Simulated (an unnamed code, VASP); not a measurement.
# Sn4Pt: VASP beside the unnamed code

Wanted: the spread between two codes on one cell, functional and k mesh. The cell is taken from a series of runs on this material, whose earlier steps may have relaxed, scaled, displaced or heated it; both programs get it as it stands.

Program: the unnamed code. Level of theory: plane waves, with VASP 6.6.1 beside it; PBEsol. Results are calculated unless marked as measured.

## Step 1: The structure

It takes space group Ccce (No. 68, orthorhombic). The conventional cell has a = 6.426 Å, b = 11.381 Å, c = 6.397 Å, α = 90.00°, β = 90.00°, γ = 90.00°. Sn has 2 Pt at 2.76 to 2.77 Å and 1 Sn at 3.01 Å nearest. Pt has 8 Sn at 2.76 to 2.77 Å nearest. Farther neighbours are not listed.

## Step 2: VASP: relaxation of cell and atoms, PBEsol

The relaxed volume is the usual yardstick between codes: in a stiff, nearly cubic crystal its relative difference is about their pressure difference at one cell divided by the bulk modulus.

Lines of VASP's logs that name or quote its potential files are left out.

The input, INCAR:

```
SYSTEM = Sn4Pt
PREC = Accurate
ENCUT = 500
EDIFF = 1E-07
NELM = 120
ISMEAR = 1
SIGMA = 0.25
LREAL = .FALSE.
ALGO = Normal
GGA = PS
NBANDS = 81
LASPH = .TRUE.
LORBIT = 11
LWAVE = .FALSE.
LCHARG = .FALSE.
ISIF = 3
IBRION = 2
NSW = 80
EDIFFG = -0.005
GGA_COMPAT = .FALSE.
NELMIN = 4
KPAR = 2
```

The input, POSCAR:

```
Sn4Pt
1.0
    3.2130000000     -5.6905000000      0.0000000000
    3.2130000000      5.6905000000      0.0000000000
    0.0000000000      0.0000000000      6.3970000000
Sn Pt
8 2
Direct
    0.2020000000      0.4520000000      0.1730000000
    0.5480000000      0.7980000000      0.8270000000
    0.7020000000      0.9520000000      0.3270000000
    0.0480000000      0.2980000000      0.6730000000
    0.2980000000      0.0480000000      0.3270000000
    0.9520000000      0.7020000000      0.6730000000
    0.7980000000      0.5480000000      0.1730000000
    0.4520000000      0.2020000000      0.8270000000
    0.0000000000      0.0000000000      0.0000000000
    0.5000000000      0.5000000000      0.5000000000
```

The input, KPOINTS:

```
Automatic mesh
0
Gamma
6 6 6
0 0 0
```

PAW data sets: Sn_d and Pt (PBE family, release 64).

On the command line:

```sh
> mpirun -np 2 vasp_std
```

Numbers of over 12 decimals in the logs are rounded to 6 here.

What it wrote:

```text
[banner, memory and clock lines left out]
running    2 mpi-ranks, on    1 nodes
 distrk:  each k-point on    1 cores,    2 groups
 distr:  one band on    1 cores,    1 groups

 POSCAR found type information on POSCAR SnPt
 POSCAR found :  2 types and      10 ions
|                                                                             |
|               ----> ADVICE to this user running VASP <----                  |
|                                                                             |
|     You enforced a specific xc type in the INCAR file but a different       |
|     [... a line on the potential file left out ...]
|     I HOPE YOU KNOW WHAT YOU ARE DOING!                                     |
|                                                                             |

 LDA part: xc-table for (Slater+PW92), standard interpolation
 POSCAR, INCAR and KPOINTS ok, starting setup
 FFT: planning ... GRIDC
 FFT: planning ... GRID_SOFT
 FFT: planning ... GRID
 WAVECAR not read
 entering main loop
       N       E                     dE             d eps       ncg     rms          rms(c)
DAV:   1     0.174671473721E+04    0.17467E+04   -0.57774E+04  9000   0.255E+03
DAV:   2     0.288849974551E+03   -0.14579E+04   -0.14164E+04  8424   0.759E+02
DAV:   3    -0.247638381859E+02   -0.31361E+03   -0.30009E+03  8820   0.253E+02
DAV:   4    -0.513054936242E+02   -0.26542E+02   -0.25765E+02  9819   0.761E+01
DAV:   5    -0.521978126477E+02   -0.89232E+00   -0.88744E+00  9616   0.144E+01    0.131E+01
DAV:   6    -0.514110005786E+02    0.78681E+00   -0.47384E+00  9384   0.910E+00    0.622E+00
DAV:   7    -0.511113821451E+02    0.29962E+00   -0.98365E-01  9536   0.545E+00    0.354E+00
DAV:   8    -0.510401283479E+02    0.71254E-01   -0.23669E-01  9512   0.215E+00    0.664E-01
DAV:   9    -0.510331489223E+02    0.69794E-02   -0.46506E-02 10496   0.122E+00    0.295E-01
DAV:  10    -0.510326594540E+02    0.48947E-03   -0.69047E-03 11360   0.427E-01    0.781E-02
DAV:  11    -0.510326282976E+02    0.31156E-04   -0.37966E-04  9302   0.919E-02    0.431E-02
DAV:  12    -0.510326143423E+02    0.13955E-04   -0.79713E-05 10976   0.465E-02    0.150E-02
DAV:  13    -0.510326118347E+02    0.25077E-05   -0.21515E-05 11421   0.183E-02    0.534E-03
DAV:  14    -0.510326106687E+02    0.11660E-05   -0.16674E-06  7288   0.513E-03    0.126E-03
DAV:  15    -0.510326102057E+02    0.46293E-06   -0.12604E-07  5902   0.207E-03    0.110E-03
DAV:  16    -0.510326101780E+02    0.27747E-07   -0.46420E-08  5169   0.148E-03
   1 F= -.51032610E+02 E0= -.51033197E+02  d E =-.510326E+02
[... from here on, the cycles between the ionic steps are left out ...]
   2 F= -.51080901E+02 E0= -.51081750E+02  d E =-.482904E-01
   5 F= -.51123866E+02 E0= -.51125428E+02  d E =-.387868E-01
   6 F= -.51133080E+02 E0= -.51134439E+02  d E =-.921385E-02
   7 F= -.51137537E+02 E0= -.51138300E+02  d E =-.136714E-01
   8 F= -.51140851E+02 E0= -.51141323E+02  d E =-.331387E-02
   9 F= -.51142212E+02 E0= -.51142343E+02  d E =-.467492E-02
  10 F= -.51141823E+02 E0= -.51141958E+02  d E =0.388764E-03
  11 F= -.51142687E+02 E0= -.51142818E+02  d E =-.474883E-03
 curvature:  -0.52 expect dE=-0.104E-03 dE for cont linesearch -0.117E-06
 trial: gam= 0.17151 g(F)=  0.417E-04 g(S)=  0.158E-03 ort =-0.207E-04 (trialstep = 0.150E+01)
 search vector abs. value=  0.249E-03
 bond charge predicted
       N       E                     dE             d eps       ncg     rms          rms(c)
DAV:   1    -0.511435748071E+02   -0.88765E-03   -0.10166E-01  9547   0.121E+00    0.200E-01
DAV:   2    -0.511432592235E+02    0.31558E-03   -0.60999E-03 11555   0.635E-01    0.118E-01
DAV:   3    -0.511428026564E+02    0.45657E-03   -0.50503E-04 12602   0.223E-01    0.331E-02
DAV:   4    -0.511428130872E+02   -0.10431E-04   -0.34265E-04 10889   0.959E-02    0.103E-02
DAV:   5    -0.511428143465E+02   -0.12593E-05   -0.19024E-05  9715   0.342E-02    0.697E-03
DAV:   6    -0.511428145943E+02   -0.24784E-06   -0.14085E-06 10072   0.782E-03    0.254E-03
DAV:   7    -0.511428146035E+02   -0.92405E-08   -0.81121E-08  5175   0.341E-03
  12 F= -.51142815E+02 E0= -.51142976E+02  d E =-.127542E-03
 trial-energy change:   -0.000128  1 .order   -0.000128   -0.000294    0.000038
 step:   1.3232(harm=  1.3232)  dis= 0.00094  next Energy=   -51.142817 (dE=-0.130E-03)
 reached required accuracy - stopping structural energy minimisation
```

Parts of OUTCAR (step 2):

```text
ion  position               nearest neighbor table
   1  0.202  0.452  0.173-  10 2.76   9 2.77   7 3.01   2 3.14   5 3.17   4 3.35   4 3.35   3 3.36
                             3 3.36   8 3.60   7 3.61   5 3.74
   2  0.548  0.798  0.827-  10 2.76   9 2.77   8 3.01   1 3.14   6 3.17   3 3.35   3 3.35   4 3.36
                             4 3.36   7 3.60   8 3.61   6 3.74
   3  0.702  0.952  0.327-   9 2.76  10 2.77   5 3.01   4 3.14   7 3.17   2 3.35   2 3.35   1 3.36
                             1 3.36   6 3.60   5 3.61   7 3.74
   4  0.048  0.298  0.673-   9 2.76  10 2.77   6 3.01   3 3.14   8 3.17   1 3.35   1 3.35   2 3.36
                             2 3.36   5 3.60   6 3.61   8 3.74
   5  0.298  0.048  0.327-   9 2.76  10 2.77   3 3.01   6 3.14   1 3.17   8 3.35   8 3.35   7 3.36
                             7 3.36   4 3.60   3 3.61   1 3.74
   6  0.952  0.702  0.673-   9 2.76  10 2.77   4 3.01   5 3.14   2 3.17   7 3.35   7 3.35   8 3.36
                             8 3.36   3 3.60   4 3.61   2 3.74
   7  0.798  0.548  0.173-  10 2.76   9 2.77   1 3.01   8 3.14   3 3.17   6 3.35   6 3.35   5 3.36
                             5 3.36   2 3.60   1 3.61   3 3.74
   8  0.452  0.202  0.827-  10 2.76   9 2.77   2 3.01   7 3.14   4 3.17   5 3.35   5 3.35   6 3.36
                             6 3.36   1 3.60   2 3.61   4 3.74
   9  0.000  0.000  0.000-   3 2.76   4 2.76   5 2.76   6 2.76   1 2.77   2 2.77   7 2.77   8 2.77

  LATTYP: Found a base centered orthorhombic cell.
 ALAT       =     6.4260000000
 B/A-ratio  =     1.7710862123
 C/A-ratio  =     0.9954870837

 Subroutine GETGRP returns: Found  8 space group operations
 (whereof  4 operations were pure point group operations)

The static configuration has the point symmetry D_2 .
 The point group associated with its full space group is D_2h.

 Found     52 irreducible k-points:

   k-points           NKPTS =     52   k-points in BZ     NKDIM =     52   number of bands    NBANDS=     81

   dimension x,y,z NGX =    48 NGY =   48 NGZ =   48
   dimension x,y,z NGXF=    96 NGYF=   96 NGZF=   96

   ENCUT  =  500.0 eV  36.75 Ry    6.06 a.u.  11.91 11.91 11.66*2*pi/ulx,y,z

   NELECT =     132.0000    total number of electrons

 k-points in reciprocal lattice and weights: Automatic mesh
   0.00000000  0.00000000  0.00000000       0.005
   0.16666667 -0.00000000  0.00000000       0.019
   0.33333333 -0.00000000  0.00000000       0.019
   0.50000000  0.00000000  0.00000000       0.009
   0.16666667  0.16666667  0.00000000       0.009
   0.33333333  0.16666667  0.00000000       0.019
   0.50000000  0.16666667  0.00000000       0.019
  -0.33333333  0.16666667  0.00000000       0.019
  -0.16666667  0.16666667  0.00000000       0.009
[...]
-0.33333333  0.33333333  0.50000000       0.009
   0.50000000  0.50000000  0.50000000       0.005

 average (electrostatic) potential at core
       1 -97.8190       2 -97.8190       3 -97.8190       4 -97.8190       5 -97.8190
       6 -97.8190       7 -97.8190       8 -97.8190       9 -65.3183      10 -65.3183

 E-fermi :   9.0044

 k-point     1 :       0.0000    0.0000    0.0000
  band No.  band energies     occupation
    ...
     64       6.8634      2.00000
     65       8.1279      2.00001
     66       8.4146      2.00424
     67       8.7031      2.07080
     68       9.0300      0.82783
     69       9.2233     -0.01382
     70       9.2755     -0.06362
     71       9.7903     -0.00008
     72      12.3709     -0.00000
     73      13.0578     -0.00000
    ...

 k-point     2 :       0.1667   -0.0000    0.0000
  band No.  band energies     occupation
    ...
     64       7.3712      2.00000
     65       7.9692      2.00000
     66       8.5895      2.04067
     67       8.8795      1.73974
     68       9.0139      0.93562
     69       9.6827     -0.00085
     70       9.9864     -0.00000
     71      10.5695     -0.00000
     72      11.3843     -0.00000
     73      12.1973     -0.00000
    ...

 k-point     3 :       0.3333   -0.0000    0.0000
  band No.  band energies     occupation
    ...
     62       6.7836      2.00000
     63       7.0117      2.00000
     64       7.2895      2.00000
     65       8.2347      2.00012
     66       8.8957      1.66451
     67       9.0887      0.46376
     68       9.4684     -0.02474
     69      10.3317     -0.00000
     70      10.8189     -0.00000
     71      10.9673     -0.00000
    ...

  Total        0.0217168     -0.0093398     -0.0081608      0.0000000      0.0000000      0.0000000
  in kB        0.1483801     -0.0638144     -0.0557588      0.0000000      0.0000000      0.0000000
  external PRESSURE =       0.0096023 kB  Pullay stress =       0.0000000 kB

  energy-cutoff  :      500.00
  volume of cell :      234.49
      direct lattice vectors                 reciprocal lattice vectors
     3.215748423 -5.696257178  0.000000000     0.155484800 -0.087776936  0.000000000
     3.215748423  5.696257178  0.000000000     0.155484800  0.087776936  0.000000000
     0.000000000  0.000000000  6.400731842     0.000000000  0.000000000  0.156232135

 POSITION                                       TOTAL-FORCE (eV/Angst)
 -----------------------------------------------------------------------------------
      2.15021      1.43625      1.06355        -0.003512      0.001526     -0.001373
      4.28128      1.43625      5.33718         0.003512      0.001526      0.001373
      5.36596      1.43625      2.13681        -0.003512      0.001526      0.001373
      1.06554      1.43625      4.26392         0.003512      0.001526     -0.001373
      1.06554     -1.43625      2.13681         0.003512     -0.001526      0.001373
      5.36596     -1.43625      4.26392        -0.003512     -0.001526     -0.001373
      4.28128     -1.43625      1.06355         0.003512     -0.001526     -0.001373
      2.15021     -1.43625      5.33718        -0.003512     -0.001526      0.001373
      3.21575      5.69626      0.00000        -0.000000      0.000000      0.000000
      3.21575      0.00000      3.20037        -0.000000      0.000000      0.000000
 -----------------------------------------------------------------------------------
    total drift:                                0.000000      0.000000     -0.000000

  FREE ENERGIE OF THE ION-ELECTRON SYSTEM (eV)
  ---------------------------------------------------
  free  energy   TOTEN  =       -51.1428146035 eV

  energy  without entropy=      -51.1432987675  energy(sigma->0) =      -51.14297599

 reached required accuracy - stopping structural energy minimisation

 total charge
# of ion       s       p       d       tot
------------------------------------------
    1        1.214   1.027  10.006  12.248
    2        1.214   1.027  10.006  12.248
    3        1.214   1.027  10.006  12.248
    4        1.214   1.027  10.006  12.248
    5        1.214   1.027  10.006  12.248
    6        1.214   1.027  10.006  12.248
    7        1.214   1.027  10.006  12.248
    8        1.214   1.027  10.006  12.248
    9        0.680   0.596   8.122   9.399
   10        0.680   0.596   8.122   9.399
--------------------------------------------------
tot         11.072   9.411  96.295 116.778

[... 3 further parts left out ...]
```

CONTCAR:

```
Sn4Pt
   1.00000000000000
     3.2157484233232472   -5.6962571775476567    0.0000000000000000
     3.2157484233232472    5.6962571775476567    0.0000000000000000
     0.0000000000000000    0.0000000000000000    6.4007318419460546
  Sn              Pt
     8     2
Direct
     0.2082556097118882    0.4603949924043835    0.1661611557590670
     0.5396050075956166    0.7917443902881121    0.8338388442409331
     0.7082556097118879    0.9603949924043834    0.3338388442409330
     0.0396050075956165    0.2917443902881118    0.6661611557590669
     0.2917443902881118    0.0396050075956165    0.3338388442409330
     0.9603949924043834    0.7082556097118879    0.6661611557590669
     0.7917443902881121    0.5396050075956166    0.1661611557590670
     0.4603949924043835    0.2082556097118882    0.8338388442409331
     0.0000000000000000    1.0000000000000000    0.0000000000000000
     0.5000000000000000    0.5000000000000000    0.5000000000000000
```

The run keeps the 8 symmetry operations of its start, so it cannot find a distortion of lower symmetry.

(Continued in part 2 of 2.)

[Lines on the potential files, build, host, timing and source positions are cut from VASP's logs without a mark.]

[Logs are printed without paths, hosts, clocks, repeated set-up lines and the standing remarks that a program may print on its own settings, such as how far it seeks lower states.]

[Hosts, paths, dates, database ids (printed as entryN), source tags and the programs' standing remarks are cut or masked in the printed files.]

[VASP runs that did not converge can be left out without a line of their own.]
